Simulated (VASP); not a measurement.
# TiSi12N16 (a cell with a defect) in VASP: notebook, part 2 of 2

VASP 6.6.1. Earlier steps stand in the parts before.

### Step 4. Single point, PBE

File INCAR:

```
SYSTEM = TiSi12N16
PREC = Accurate ; ENCUT = 520
EDIFF = 1E-6 ; ISMEAR = -1
SIGMA = 0.01 ; LREAL = Auto
LASPH = .TRUE. ; NELM = 120
ALGO = Normal ; ISIF = 2
LWAVE = .FALSE. ; LCHARG = .FALSE.
GGA = PE ; NBANDS = 90
GGA_COMPAT = .FALSE. ; ISYM = -1
```

File KPOINTS:

```
explicit points
1
Reciprocal
  0.25000000   0.25000000   0.25000000 1
```

File POSCAR:

```
TiSi12N16
1.0
    7.6633883300      0.0000000000      0.0000000000
   -3.8316941700      6.6366889800      0.0000000000
    0.0000000000      0.0000000000      5.8522780000
Si N Ti
12 16 1
Direct
    0.2321390275      0.8224569535      0.3768739284
    0.4021833378      0.2296253455      0.1291755108
    0.8273796915      0.5960856403      0.1274008173
    0.1748218645      0.4076681924      0.3774673725
    0.5906100929      0.7666664831      0.3743788316
    0.7676510945      0.1708015855      0.1275686152
    0.2299889459      0.8259888352      0.8710503841
    0.4068888697      0.2300223808      0.6243102259
    0.8227119501      0.5889283062      0.6211557277
    0.1705429493      0.4010927750      0.8713099412
    0.5958486269      0.7672351402      0.8694885991
    0.7654529505      0.1742744015      0.6218014592
    0.3325491573      0.6650677790      0.3723862742
    0.6649543501      0.3316421798      0.1269915749
    0.9705281932      0.6627147985      0.3775076987
    0.2867098927      0.9652801298      0.1268386430
    0.6748204510      0.7074041008      0.1245742256
    0.3313797199      0.3028802474      0.3806635638
    0.0323652176      0.3229791251      0.1266327403
    0.6913685693      0.0264329096      0.3769274119
    0.3328896052      0.6652927406      0.8716694593
    0.6649495536      0.3315647315      0.6262590396
    0.9652890123      0.6735429389      0.8718627174
    0.3063091936      0.9703050752      0.6216946632
    0.6660286328      0.6935663271      0.6178395832
    0.3225172912      0.2890831566      0.8742405949
    0.0271463848      0.3337438302      0.6213066092
    0.7108303091      0.0315149618      0.8718389660
   -0.0014607091     -0.0019333436     -0.0007949041
```

Potentials or basis: VASP PAW PBE potentials, release 64 (Si, N, Ti_sv).

Command:

```bash
$ cat potpaw_PBE.64/Si/POTCAR potpaw_PBE.64/N/POTCAR potpaw_PBE.64/Ti_sv/POTCAR > POTCAR
$ mpirun -np 1 vasp_std > vasp.out
```

OUTCAR:

```text
SYSTEM = TiSi12N16
   PREC = Accurate
   ENCUT = 520
   EDIFF = 1E-6
   ISMEAR = -1
   LREAL = Auto
   LASPH = .TRUE.
   NELM = 120
   ISIF = 2
   GGA = PE
   ISYM = -1

 ion  position               nearest neighbor table
   1  0.232  0.822  0.377-  13 1.73  24 1.74  16 1.75  15 1.75   7 2.89   7 2.96   4 2.98   5 2.98
                             3 3.06   8 3.08   2 3.08   9 3.08
   2  0.402  0.230  0.129-  18 1.76  26 1.76  14 1.76  16 1.76  29 2.79   8 2.90   8 2.95   6 3.05
                             3 3.06   4 3.06   1 3.08  10 3.08   7 3.08
   3  0.827  0.596  0.127-  15 1.75  23 1.75  17 1.76  14 1.77  29 2.78   9 2.89   9 2.96   6 3.06
                             2 3.06   1 3.06   7 3.07   5 3.08  11 3.08
   4  0.175  0.408  0.377-  13 1.72  27 1.73  18 1.75  19 1.75  10 2.89  10 2.96   1 2.98   5 2.99
                             2 3.06  12 3.08   6 3.08   8 3.09
   5  0.591  0.767  0.374-  13 1.73  25 1.73  20 1.74  17 1.75  11 2.90  11 2.96   1 2.98   4 2.99
                             6 3.05   3 3.08  12 3.08   9 3.09
   6  0.768  0.171  0.128-  20 1.75  28 1.76  14 1.76  19 1.76  29 2.79  12 2.89  12 2.96   2 3.05
                             5 3.05   3 3.06  10 3.07   4 3.08  11 3.08
   7  0.230  0.826  0.871-  24 1.75  16 1.76  21 1.76  23 1.76  29 2.79   1 2.89   1 2.96   8 3.05
                            11 3.05  10 3.05   3 3.07   2 3.08   9 3.08
   8  0.407  0.230  0.624-  22 1.73  18 1.73  24 1.74  26 1.75   2 2.90   2 2.95  12 2.98   9 2.99
                             7 3.05   1 3.08  10 3.08   4 3.09
   9  0.823  0.589  0.621-  22 1.72  15 1.73  25 1.75  23 1.75   3 2.89   3 2.96  12 2.98   8 2.99
                            11 3.06   1 3.08   7 3.08   5 3.09
  10  0.171  0.401  0.871-  27 1.75  19 1.75  26 1.76  21 1.77  29 2.79   4 2.89   4 2.96   7 3.05
                            11 3.06  12 3.07   6 3.07   8 3.08   2 3.08
  11  0.596  0.767  0.869-  25 1.76  17 1.76  28 1.76  21 1.76  29 2.79   5 2.90   5 2.96   7 3.05
                            10 3.06   9 3.06  12 3.08   3 3.08   6 3.08
  12  0.765  0.174  0.622-  22 1.72  20 1.74  28 1.75  27 1.75   6 2.89   6 2.96   9 2.98   8 2.98
                            10 3.07   5 3.08  11 3.08   4 3.08
  13  0.333  0.665  0.372-   4 1.72   1 1.73   5 1.73
  14  0.665  0.332  0.127-   2 1.76   6 1.76   3 1.77
  15  0.971  0.663  0.378-   9 1.73   3 1.75   1 1.75
  16  0.287  0.965  0.127-   1 1.75   2 1.76   7 1.76
  17  0.675  0.707  0.125-   5 1.75  11 1.76   3 1.76
  18  0.331  0.303  0.381-   8 1.73   4 1.75   2 1.76
[... 8 lines left out ...]
  27  0.027  0.334  0.621-   4 1.73  10 1.75  12 1.75
  28  0.711  0.032  0.872-  12 1.75  11 1.76   6 1.76
  29  0.999  0.998  0.999-   3 2.78  10 2.79  11 2.79   7 2.79   6 2.79   2 2.79

IMPORTANT INFORMATION: All symmetrisations will be switched off!
NOSYMM: (Re-)initialisation of all symmetry stuff for point group C_1.

----------------------------------------------------------------------------------------

                                     Primitive cell

  volume of cell :     297.6441

  direct lattice vectors                    reciprocal lattice vectors
     7.663388330  0.000000000  0.000000000     0.130490582  0.075338772  0.000000000
    -3.831694170  6.636688980  0.000000000     0.000000000  0.150677545  0.000000000
     0.000000000  0.000000000  5.852278000     0.000000000  0.000000000  0.170873632

  length of vectors
     7.663388330  7.663388339  5.852278000     0.150677545  0.150677545  0.170873632

  position of ions in fractional coordinates (direct lattice)
     0.232139027  0.822456954  0.376873928
     0.402183338  0.229625345  0.129175511
     0.827379691  0.596085640  0.127400817
     0.174821864  0.407668192  0.377467372
     0.590610093  0.766666483  0.374378832
     0.767651095  0.170801586  0.127568615
[... 21 lines left out ...]
     0.710830309  0.031514962  0.871838966
     0.998539291  0.998066656  0.999205096

  ion indices of the primitive-cell ions
   primitive index   ion index
                 1           1
                 2           2
                 3           3
                 4           4
                 5           5
                 6           6
[... 21 lines left out ...]
                28          28
                29          29

----------------------------------------------------------------------------------------

 KPOINTS: explicit points

Read explicit list of k-points.

 Found      1 k-points:

 Following reciprocal coordinates:
            Coordinates               Weight
  0.250000  0.250000  0.250000      1.000000
   k-points           NKPTS =      1   k-points in BZ     NKDIM =      1   number of bands    NBANDS=     90
   number of dos      NEDOS =    301   number of ions     NIONS =     29
   total plane-waves  NPLWV = 172800
   dimension x,y,z NGX =    60 NGY =   60 NGZ =   48
   dimension x,y,z NGXF=   120 NGYF=  120 NGZF=   96
   ions per type =              12  16   1
   NGX,Y,Z   is equivalent  to a cutoff of  13.02, 13.02, 13.64 a.u.
   NGXF,Y,Z  is equivalent  to a cutoff of  26.03, 26.03, 27.27 a.u.
 SYSTEM =  TiSi12N16
   PREC   = accura    normal or accurate (medium, high low for compatibility)
   ISTART =      0    job   : 0-new  1-cont  2-samecut
   ICHARG =      2    charge: 1-file 2-atom 10-const
   ISPIN  =      1    spin polarized calculation?
   LNONCOLLINEAR =      F non collinear calculations
   LSORBIT =      F    spin-orbit coupling
   LASPH  =      T    aspherical Exc in radial PAW
   ENCUT  =  520.0 eV  38.22 Ry    6.18 a.u.  14.25 14.25 10.88*2*pi/ulx,y,z
   NELM   =    120;   NELMIN=  2; NELMDL= -5     # of ELM steps
   EDIFF  = 0.1E-05   stopping-criterion for ELM
   LREAL  =      T    real-space projection
   EDIFFG = 0.1E-04   stopping-criterion for IOM
   NSW    =      0    number of steps for IOM
   IBRION =     -1    ionic relax: 0-MD 1-quasi-New 2-CG
   NFREE  =      0    steps in history (QN), initial steepest desc. (CG)
   ISIF   =      2    stress and relaxation
   ISYM   =     -1    0-nonsym 1-usesym 2-fastsym
   POTIM  = 0.5000    time-step for ionic-motion
   TEBEG  =    0.0;   TEEND  =   0.0 temperature during run
   PSTRESS=    0.0 pullay stress
   NELECT =     140.0000    total number of electrons
   NUPDOWN=      -1.0000    fix difference up-down
   EMIN   =  10.00;   EMAX   =-10.00  energy-range for DOS
   EFERMI =   0.00;   METHOD = LEGACY
   ISMEAR =    -1;   SIGMA  =   0.01  broadening in eV -4-tet -1-fermi 0-gaus
   EFERMI_NEDOS =   21; number of points for ismear=-14 and -15
   IALGO  =     38    algorithm
   IMIX   =      4    mixing-type and parameters
     AMIX     =   0.40;   BMIX     =  1.00
     AMIX_MAG =   1.60;   BMIX_MAG =  1.00
  volume/ion in A,a.u.               =      10.26        69.26
  Fermi-wavevector in a.u.,A,eV,Ry     =   1.273166  2.405935 22.054393  1.620952
  Thomas-Fermi vector in A             =   2.406005
   LORBIT       =      0    0 simple, 1 ext, 2 COOP (PROOUT), +10 PAW based schemes
   GGA     = PE    functional components
   LHFCALC =     F    Hartree Fock is set to
   AEXX    =    0.0000 exact exchange contribution
   IVDW    =     0    specifies the selected vdW correction
   LEPSILON=     F    determine dielectric tensor
   LRPA    =     F    only Hartree local field effects (RPA)
 non-spin polarized calculation
  energy-cutoff  :      520.00
  volume of cell :      297.64
 maximum number of plane-waves:      8005
 NGX is ok and might be reduce to    56
   NGX = 29   NGY = 29   NGZ = 21

 number of electron     139.9999995 magnetization

 Free energy of the ion-electron system (eV)
  ---------------------------------------------------
  ext. energy  EPLUGINS =         0.00000000
  ---------------------------------------------------
  free energy    TOTEN  =      -232.25735945 eV

  energy without entropy =     -232.25735945  energy(sigma->0) =     -232.25735945

 E-fermi :  10.9189     XC(G=0): -11.1166

 val. band max:       10.7011041235   @ k =   0.2500   0.2500   0.2500
 cond. band min:      11.1380376651   @ k =   0.2500   0.2500   0.2500
 fundamental gap:      0.4369335416
 Fermi energy:        10.9188504866

 k-point     1 :       0.2500    0.2500    0.2500
  band No.  band energies     occupation
      1     -45.7131      2.00000
      2     -22.2512      2.00000
      3     -22.1136      2.00000
      4     -22.0281      2.00000
      5     -10.3533      2.00000
      6      -9.8892      2.00000
[... 74 lines left out ...]
     81      13.1463      0.00000
     82      13.1900      0.00000
 [bands above 82 left out]

------------------------ aborting loop because EDIFF is reached ----------------------------------------

  FORCE on cell =-STRESS in cart. coord.  units (eV):
  Direction    XX          YY          ZZ          XY          YZ          ZX
  --------------------------------------------------------------------------------------
  -------------------------------------------------------------------------------------
  Total        0.3936227      0.3837815     14.3707190      0.6403232     -1.9091860     -0.8048049
  in kB        2.1188171      2.0658432     77.3556131      3.4467720    -10.2768867     -4.3321547
  external PRESSURE =      27.1800911 kB  Pullay stress =       0.0000000 kB

 VOLUME and BASIS-vectors are now :
 -----------------------------------------------------------------------------
  energy-cutoff  :      520.00
  volume of cell :      297.64
      direct lattice vectors                 reciprocal lattice vectors
     7.663388330  0.000000000  0.000000000     0.130490582  0.075338772  0.000000000
    -3.831694170  6.636688980  0.000000000     0.000000000  0.150677545  0.000000000
     0.000000000  0.000000000  5.852278000     0.000000000  0.000000000  0.170873632

 POSITION                                       TOTAL-FORCE (eV/Angst)
 -----------------------------------------------------------------------------------
     -1.37243      5.45839      2.20557         0.002935     -0.005322     -0.003501
      2.20223      1.52395      0.75597        -0.005637     -0.005546     -0.005370
      4.05651      3.95604      0.74559         0.000284     -0.001282     -0.001698
     -0.22233      2.70557      2.20904         0.003455      0.001438     -0.002296
      1.58844      5.08813      2.19097         0.001769      0.002693     -0.005322
      5.22835      1.13356      0.74657         0.004387      0.000756     -0.003036
[... 21 lines left out ...]
      5.32661      0.20915      5.10224         0.004291     -0.005520     -0.001014
      3.82791      6.62386      5.84763         0.003049      0.003657      0.014257
 -----------------------------------------------------------------------------------
    total drift:                                0.003536     -0.000294      0.009125

  FREE ENERGIE OF THE ION-ELECTRON SYSTEM (eV)
  ---------------------------------------------------
  free  energy   TOTEN  =      -232.2573594501 eV

  energy  without entropy=     -232.2573594498  energy(sigma->0) =     -232.25735945
```

Run time: 49 s. Hardware: 1 thread of Intel Xeon 6975P-C (Granite Rapids), shared host; peak memory 0.4 GiB.

What came out:

| Quantity | Value |
| --- | --- |
| Free energy | -232.2574 eV |
| Pressure | 2.7 GPa |
| Largest force | 0.015 eV/Å |

Forces on the atoms (eV/Å):
```
Si   0.003 -0.005 -0.004
Si  -0.006 -0.006 -0.005
Si   0.000 -0.001 -0.002
Si   0.003  0.001 -0.002
Si   0.002  0.003 -0.005
Si   0.004  0.001 -0.003
Si  -0.001 -0.002  0.000
Si  -0.004 -0.005  0.003
Si  -0.002 -0.002  0.001
Si  -0.001 -0.014  0.002
Si  -0.012  0.001  0.001
Si   0.002  0.001  0.002
N   -0.001  0.000  0.002
N    0.000  0.001  0.000
N   -0.006  0.007 -0.002
N    0.000  0.004 -0.001
N   -0.001 -0.007  0.001
N   -0.003  0.000  0.001
N   -0.002  0.007  0.001
N   -0.001 -0.005  0.000
N    0.004  0.005  0.000
N   -0.001  0.003 -0.003
N   -0.001 -0.003  0.002
N   -0.001  0.005  0.002
N    0.006  0.005  0.004
N    0.006  0.011 -0.004
N    0.001 -0.001 -0.002
N    0.004 -0.006 -0.001
Ti   0.003  0.004  0.014
```

### Step 5. Single point, PBE

File INCAR:

```
SYSTEM = TiSi12N16
PREC = Accurate ; ENCUT = 520
EDIFF = 1E-6 ; ISMEAR = -1
SIGMA = 0.01 ; LREAL = Auto
LASPH = .True. ; NELM = 120
ALGO = Normal ; ISIF = 2
LWAVE = .False. ; LCHARG = .True.
GGA = PE ; LELF = .True.
LVHAR = .True. ; NBANDS = 90
GGA_COMPAT = .False. ; ISYM = -1
```

KPOINTS is that of step 4.

File POSCAR:

```
TiSi12N16
1.0
    7.6633883300      0.0000000000      0.0000000000
   -3.8316941700      6.6366889800      0.0000000000
    0.0000000000      0.0000000000      5.8522780000
Si N Ti
12 16 1
Direct
    0.2297092296      0.8214450031      0.3750469475
    0.4072071089      0.2295008858      0.1288118917
    0.8206681880      0.5897461839      0.1285376395
    0.1770855836      0.4073930552      0.3760209272
    0.5904740149      0.7675580422      0.3757680343
    0.7679733875      0.1757160843      0.1295464775
    0.2297752045      0.8263745697      0.8792393321
    0.4015940795      0.2288983263      0.6240475931
    0.8260173163      0.5952355176      0.6238760360
    0.1716352390      0.4017524413      0.8806741580
    0.5964290830      0.7682632131      0.8805839367
    0.7680851012      0.1704625610      0.6253130832
    0.3325684983      0.6661347267      0.3784034183
    0.6651250007      0.3310290729      0.1261713815
    0.9679555701      0.6629689915      0.3721747326
    0.3014224289      0.9684794661      0.1311067246
    0.6621543283      0.6915885337      0.1321524712
    0.3353820165      0.3052541721      0.3725533886
    0.0297415031      0.3342374498      0.1324289448
    0.6961208158      0.0285636408      0.3733335976
    0.3325181680      0.6656298063      0.8765340608
    0.6653198621      0.3313783434      0.6280123740
    0.9650089741      0.6752103366      0.8794119145
    0.2899858455      0.9656919315      0.6239777058
    0.6752703459      0.7080512608      0.6250179844
    0.3223719525      0.2889140964      0.8794689863
    0.0327625157      0.3220687313      0.6251041048
    0.7075424563      0.0314144599      0.8807385774
   -0.0013644054     -0.0014132047     -0.2477457496
```

Command:

```bash
$ cat potpaw_PBE.64/Si/POTCAR potpaw_PBE.64/N/POTCAR potpaw_PBE.64/Ti_sv/POTCAR > POTCAR
$ mpirun -np 1 vasp_std > vasp.out
```

Run time: 51 s. Hardware: 1 thread of Intel Xeon 6975P-C (Granite Rapids), shared host; peak memory 0.4 GiB.

Results (log left out):

```
Free energy   : -231.9309 eV
Pressure      : 3.2 GPa
Largest force : 0.011 eV/Å
```

Forces on the atoms (eV/Å):
```
Si  -0.002 -0.005  0.005
Si  -0.002  0.000 -0.003
Si   0.000 -0.001 -0.004
Si  -0.003  0.004  0.003
Si  -0.004  0.003  0.000
Si   0.004  0.002 -0.005
Si  -0.009  0.000 -0.003
Si  -0.007 -0.008  0.003
Si   0.005  0.001  0.002
Si  -0.001  0.002 -0.002
Si  -0.003  0.005  0.001
Si  -0.002  0.006  0.004
N    0.001 -0.003 -0.001
N    0.002  0.000  0.001
N    0.005  0.006  0.001
N    0.001  0.003  0.001
N    0.002  0.004  0.001
N   -0.002  0.001 -0.005
N   -0.002 -0.006  0.000
N    0.001 -0.004  0.001
N    0.001 -0.001  0.002
N    0.007  0.000 -0.001
N    0.006 -0.003  0.000
N    0.006  0.000  0.000
N   -0.004 -0.002 -0.002
N    0.004  0.003  0.005
N   -0.003  0.002  0.001
N   -0.004  0.001 -0.001
Ti   0.004 -0.009 -0.003
```

Stress tensor (GPa, compression positive):
```
 0.08 -0.06 -0.33
-0.06  0.77 -0.51
-0.33 -0.51  8.69
```

Levels at points of the mesh, in eV from the Fermi level:
| k point | band 67 | band 68 | band 69 | band 70 | band 71 | band 72 | band 73 | band 74 |
| --- | --- | --- | --- | --- | --- | --- | --- | --- |
| (0.25, 0.25, 0.25) | -4.50 | -4.34 | -0.32 | -0.26 | 0.27 | 0.99 | 1.24 | 1.28 |
